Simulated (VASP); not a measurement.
# Sr2MgReO6 (I4/m) in VASP: a series of runs, part 2 of 2

VASP 6.6.1. Earlier steps stand in the parts before.

### 3 Single point, r2SCAN

This run uses another cell than the first one, of 12.36 Å³/atom.

File POSCAR:

```
Sr2MgReO6
1.0
   -2.7851149696      2.7851149696      3.9820573232
    2.7851149696     -2.7851149696      3.9820573232
    2.7851149696      2.7851149696     -3.9820573232
Sr Mg Re O
2 1 1 6
Direct
    0.2500000000      0.7500000000      0.5000000000
    0.7500000000      0.2500000000      0.5000000000
    0.5000000000      0.5000000000      0.0000000000
    0.0000000000      0.0000000000      0.0000000000
    0.2424440000      0.2424440000      0.0000000000
    0.7575560000      0.7575560000      0.0000000000
    0.7261560000      0.7909560000      0.5171130000
    0.2738440000      0.2090430000      0.4828870000
    0.7909560000      0.2738440000      0.0648000000
    0.2090430000      0.7261560000      0.9352000000
```

File INCAR.step1:

```
SYSTEM = Sr2MgReO6
PREC     = Accurate       ! precision mode
ENCUT    = 660            ! plane-wave cutoff, eV
ISMEAR   = -1             ! smearing method
SIGMA    = 0.1            ! smearing width, eV
LREAL    = .False.        ! projectors in reciprocal space
LASPH    = .True.         ! aspherical terms in the spheres
NELM     = 120            ! most SCF steps
NBANDS   = 44             ! bands
GGA      = PE             ! functional
ALGO     = Normal         ! electronic algorithm
EDIFF    = 1E-5           ! SCF threshold, eV
LWAVE    = .True.         ! write WAVECAR
LCHARG   = .False.        ! write CHGCAR
GGA_COMPAT= .False.
```

File INCAR.step2:

```
SYSTEM = Sr2MgReO6
PREC     = Accurate       ! precision mode
ENCUT    = 660            ! plane-wave cutoff, eV
EDIFF    = 1E-6           ! SCF threshold, eV
ISMEAR   = -1             ! smearing method
SIGMA    = 0.1            ! smearing width, eV
LREAL    = .False.        ! projectors in reciprocal space
LASPH    = .True.         ! aspherical terms in the spheres
NELM     = 120            ! most SCF steps
ALGO     = Normal         ! electronic algorithm
ISIF     = 2              ! what is computed and relaxed
LWAVE    = .False.        ! write WAVECAR
LCHARG   = .False.        ! write CHGCAR
METAGGA  = R2SCAN         ! meta-GGA
LMIXTAU  = .True.       
NBANDS   = 44             ! bands
ISTART   = 1            
GGA_COMPAT= .False.
```

File KPOINTS:

```
Automatic mesh
0
Gamma
  7 7 7
  0 0 0
```

Potentials or basis: VASP PAW PBE potentials, release 64 (Sr_sv, Mg, Re, O).

Launch:

```bash
$ cat potpaw_PBE.64/Sr_sv/POTCAR potpaw_PBE.64/Mg/POTCAR potpaw_PBE.64/Re/POTCAR potpaw_PBE.64/O/POTCAR > POTCAR
$ cp INCAR.step1 INCAR
$ mpirun -np 1 vasp_std > vasp.out
$ cp INCAR.step2 INCAR
$ mpirun -np 1 vasp_std > vasp.out
```

OUTCAR:

```text
SYSTEM = Sr2MgReO6
   PREC = Accurate
   ENCUT = 660
   EDIFF = 1E-6
   ISMEAR = -1
   LREAL = .False.
   LASPH = .True.
   NELM = 120
   ISIF = 2
   METAGGA = R2SCAN
   ISTART = 1

 ion  position               nearest neighbor table
   1  0.250  0.750  0.500-   7 2.63   8 2.63   9 2.63  10 2.63   6 2.79   5 2.79   6 2.79   5 2.79
                            10 2.99   9 2.99   7 2.99   8 2.99   4 3.42   4 3.42   3 3.42   3 3.42
   2  0.750  0.250  0.500-  10 2.63   8 2.63   9 2.63   7 2.63   6 2.79   5 2.79   6 2.79   5 2.79
                             7 2.99   9 2.99  10 2.99   8 2.99   3 3.42   4 3.42   4 3.42   3 3.42
   3  0.500  0.500  0.000-   5 2.05   6 2.05   9 2.05  10 2.05   7 2.05   8 2.05   1 3.42   2 3.42
                             1 3.42   2 3.42   2 3.42   1 3.42   2 3.42   1 3.42
   4  0.000  0.000  0.000-   7 1.92  10 1.92   8 1.92   9 1.92   5 1.93   6 1.93   2 3.42   1 3.42
                             2 3.42   1 3.42   1 3.42   2 3.42   1 3.42   2 3.42
   5  0.242  0.242  0.000-   4 1.93   3 2.05   2 2.79   1 2.79   1 2.79   2 2.79
   6  0.758  0.758  0.000-   4 1.93   3 2.05   1 2.79   2 2.79   2 2.79   1 2.79
   7  0.726  0.791  0.517-   4 1.92   3 2.05   1 2.63   2 2.63   2 2.99   1 2.99
   8  0.274  0.209  0.483-   4 1.92   3 2.05   2 2.63   1 2.63   1 2.99   2 2.99
   9  0.791  0.274  0.065-   4 1.92   3 2.05   2 2.63   1 2.63   2 2.99   1 2.99
  10  0.209  0.726  0.935-   4 1.92   3 2.05   2 2.63   1 2.63   1 2.99   2 2.99

  LATTYP: Found a body centered tetragonal cell.
 ALAT       =     5.5702299392
 C/A-ratio  =     1.4297640732

  Lattice vectors:

 A1 = (  -2.7851149696,   2.7851149696,   3.9820573232)
 A2 = (   2.7851149696,  -2.7851149696,   3.9820573232)
 A3 = (   2.7851149696,   2.7851149696,  -3.9820573232)

Analysis of symmetry for initial positions (statically):
=====================================================================
 Subroutine PRICEL returns:
 Original cell was already a primitive cell.

 Routine SETGRP: Setting up the symmetry group for a
 body centered tetragonal supercell.

 Subroutine GETGRP returns: Found  8 space group operations
 (whereof  8 operations were pure point group operations)
 out of a pool of 16 trial point group operations.

The static configuration has the point symmetry C_4h.

Analysis of symmetry for dynamics (positions and initial velocities):
=====================================================================
 Subroutine PRICEL returns:
 Original cell was already a primitive cell.

 Routine SETGRP: Setting up the symmetry group for a
 body centered tetragonal supercell.

 Subroutine GETGRP returns: Found  8 space group operations
 (whereof  8 operations were pure point group operations)
 out of a pool of 16 trial point group operations.

The dynamic configuration has the point symmetry C_4h.

 Subroutine INISYM returns: Found  8 space group operations
 (whereof  8 operations are pure point group operations),
 and found     1 'primitive' translations

----------------------------------------------------------------------------------------

                                     Primitive cell

  volume of cell :     123.5531

  direct lattice vectors                    reciprocal lattice vectors
    -2.785114970  2.785114970  3.982057323     0.000000000  0.179525803  0.125563235
     2.785114970 -2.785114970  3.982057323     0.179525803  0.000000000  0.125563235
     2.785114970  2.785114970 -3.982057323     0.179525803  0.179525803  0.000000000

  length of vectors
[... 79 lines left out ...]
 [... further k-points ...]
   k-points           NKPTS =     52   k-points in BZ     NKDIM =     52   number of bands    NBANDS=     44
   number of dos      NEDOS =    301   number of ions     NIONS =     10
   total plane-waves  NPLWV = 110592
   dimension x,y,z NGX =    48 NGY =   48 NGZ =   48
   dimension x,y,z NGXF=    96 NGYF=   96 NGZF=   96
   ions per type =               2   1   1   6
   NGX,Y,Z   is equivalent  to a cutoff of  14.25, 14.25, 14.25 a.u.
   NGXF,Y,Z  is equivalent  to a cutoff of  28.49, 28.49, 28.49 a.u.
 SYSTEM =  Sr2MgReO6
   PREC   = accura    normal or accurate (medium, high low for compatibility)
   ISTART =      1    job   : 0-new  1-cont  2-samecut
   ICHARG =      0    charge: 1-file 2-atom 10-const
   ISPIN  =      1    spin polarized calculation?
   LNONCOLLINEAR =      F non collinear calculations
   LSORBIT =      F    spin-orbit coupling
   LASPH  =      T    aspherical Exc in radial PAW
   ENCUT  =  660.0 eV  48.51 Ry    6.96 a.u.  11.73 11.73 11.73*2*pi/ulx,y,z
   NELM   =    120;   NELMIN=  2; NELMDL=  0     # of ELM steps
   EDIFF  = 0.1E-05   stopping-criterion for ELM
   LREAL  =      F    real-space projection
   EDIFFG = 0.1E-04   stopping-criterion for IOM
   NSW    =      0    number of steps for IOM
   IBRION =     -1    ionic relax: 0-MD 1-quasi-New 2-CG
   NFREE  =      0    steps in history (QN), initial steepest desc. (CG)
   ISIF   =      2    stress and relaxation
   ISYM   =      2    0-nonsym 1-usesym 2-fastsym
   POTIM  = 0.5000    time-step for ionic-motion
   TEBEG  =    0.0;   TEEND  =   0.0 temperature during run
   PSTRESS=    0.0 pullay stress
   NELECT =      65.0000    total number of electrons
   NUPDOWN=      -1.0000    fix difference up-down
   EMIN   =  10.00;   EMAX   =-10.00  energy-range for DOS
   EFERMI =   0.00;   METHOD = LEGACY
   ISMEAR =    -1;   SIGMA  =   0.10  broadening in eV -4-tet -1-fermi 0-gaus
   EFERMI_NEDOS =   21; number of points for ismear=-14 and -15
   IALGO  =     38    algorithm
   IMIX   =      4    mixing-type and parameters
     AMIX     =   0.40;   BMIX     =  1.00
     AMIX_MAG =   1.60;   BMIX_MAG =  1.00
  volume/ion in A,a.u.               =      12.36        83.38
  Fermi-wavevector in a.u.,A,eV,Ry     =   1.321584  2.497431 23.763714  1.746584
  Thomas-Fermi vector in A             =   2.451327
   LORBIT       =      0    0 simple, 1 ext, 2 COOP (PROOUT), +10 PAW based schemes
   METAGGA = R2SCAN    functional components
   LHFCALC =     F    Hartree Fock is set to
   AEXX    =    0.0000 exact exchange contribution
   IVDW    =     0    specifies the selected vdW correction
   LEPSILON=     F    determine dielectric tensor
   LRPA    =     F    only Hartree local field effects (RPA)
 non-spin polarized calculation
  energy-cutoff  :      660.00
  volume of cell :      123.55
 maximum number of plane-waves:      4777
   NGX = 23   NGY = 23   NGZ = 23

 number of electron      65.0000003 magnetization

 Free energy of the ion-electron system (eV)
  ---------------------------------------------------
  ext. energy  EPLUGINS =         0.00000000
  ---------------------------------------------------
  free energy    TOTEN  =      -149.58400356 eV

  energy without entropy =     -149.42949231  energy(sigma->0) =     -149.50674794

 E-fermi :   4.9063     XC(G=0): -11.5592

 val. band max:        4.8982622288   @ k =   0.1429   0.0000   0.0000
 cond. band min:       4.9132267143   @ k =  -0.1429   0.1429   0.1429
 fundamental gap:      0.0149644855
 Fermi energy:         4.9063432578

 k-point     1 :       0.0000    0.0000    0.0000
  band No.  band energies     occupation
      1     -31.3306      2.00000
      2     -31.2771      2.00000
      3     -16.2797      2.00000
      4     -15.4436      2.00000
      5     -15.2596      2.00000
      6     -14.9140      2.00000
[... 1117 lines left out ...]
     43      11.6241      0.00000
     44      11.8708      0.00000

 [... further k-points ...]
[... 5 lines left out ...]
  --------------------------------------------------------------------------------------
  -------------------------------------------------------------------------------------
  Total       -0.5185897     -0.5185897     -0.5206659     -0.0000003      0.0000000      0.0000000
  in kB       -6.7248205     -6.7248205     -6.7517440     -0.0000041      0.0000000      0.0000000
  external PRESSURE =      -6.7337950 kB  Pullay stress =       0.0000000 kB

 VOLUME and BASIS-vectors are now :
 -----------------------------------------------------------------------------
  energy-cutoff  :      660.00
  volume of cell :      123.55
      direct lattice vectors                 reciprocal lattice vectors
    -2.785114970  2.785114970  3.982057323     0.000000000  0.179525803  0.125563235
     2.785114970 -2.785114970  3.982057323     0.179525803  0.000000000  0.125563235
     2.785114970  2.785114970 -3.982057323     0.179525803  0.179525803  0.000000000

 POSITION                                       TOTAL-FORCE (eV/Angst)
 -----------------------------------------------------------------------------------
      2.78511      0.00000      1.99103        -0.000000      0.000000      0.000000
      0.00000      2.78511      1.99103        -0.000000      0.000000      0.000000
      0.00000      0.00000      3.98206        -0.000000      0.000000      0.000000
      0.00000      0.00000      0.00000        -0.000000     -0.000000      0.000000
      0.00000      0.00000      1.93085        -0.000000     -0.000000      0.039743
      0.00000      0.00000      6.03326        -0.000000     -0.000000     -0.039743
      1.62069      1.25974      3.98205        -0.109751     -0.064539      0.000000
      1.16442      1.52537      0.00000         0.109751      0.064539     -0.000000
     -1.25974      1.62069      3.98206         0.064539     -0.109751      0.000000
      4.04486      1.16442     -0.00000        -0.064539      0.109751     -0.000000
 -----------------------------------------------------------------------------------
    total drift:                                0.000453     -0.000193      0.009925

  FREE ENERGIE OF THE ION-ELECTRON SYSTEM (eV)
  ---------------------------------------------------
  free  energy   TOTEN  =      -149.5840035630 eV

  energy  without entropy=     -149.4294923139  energy(sigma->0) =     -149.50674794
```

Run time: 28 min. Hardware: 1 thread of Intel Xeon 8259CL, shared host; peak memory 0.63 GiB.

What came out:

| Property | Result |
| --- | --- |
| Free energy | -149.5840 eV |
| Pressure | -0.7 GPa |
| Largest force | 0.127 eV/Å |
| Band gap on the k mesh | zero (an odd number of electrons rules out a gap without spin polarisation) |

Forces on the atoms (eV/Å):
```
Sr   0.000  0.000  0.000
Sr   0.000  0.000  0.000
Mg   0.000  0.000  0.000
Re   0.000  0.000  0.000
O    0.000  0.000  0.040
O    0.000  0.000 -0.040
O   -0.110 -0.065  0.000
O    0.110  0.065  0.000
O    0.065 -0.110  0.000
O   -0.065  0.110  0.000
```

Levels at points of the mesh, in eV from the Fermi level:
```csv
k point,band 30,band 31,band 32,band 33,band 34,band 35
"(0.00, 0.00, 0.00)",-2.83,-2.60,-2.60,-0.11,-0.11,-0.03
```

Caveat: the PAW data sets were made with another functional, which shifts forces and pressure a little; spin-orbit coupling is left out, which moves the levels of the heavy elements; an odd number of electrons without spin polarisation forces a metal; a magnetic or distorted state may lie lower.
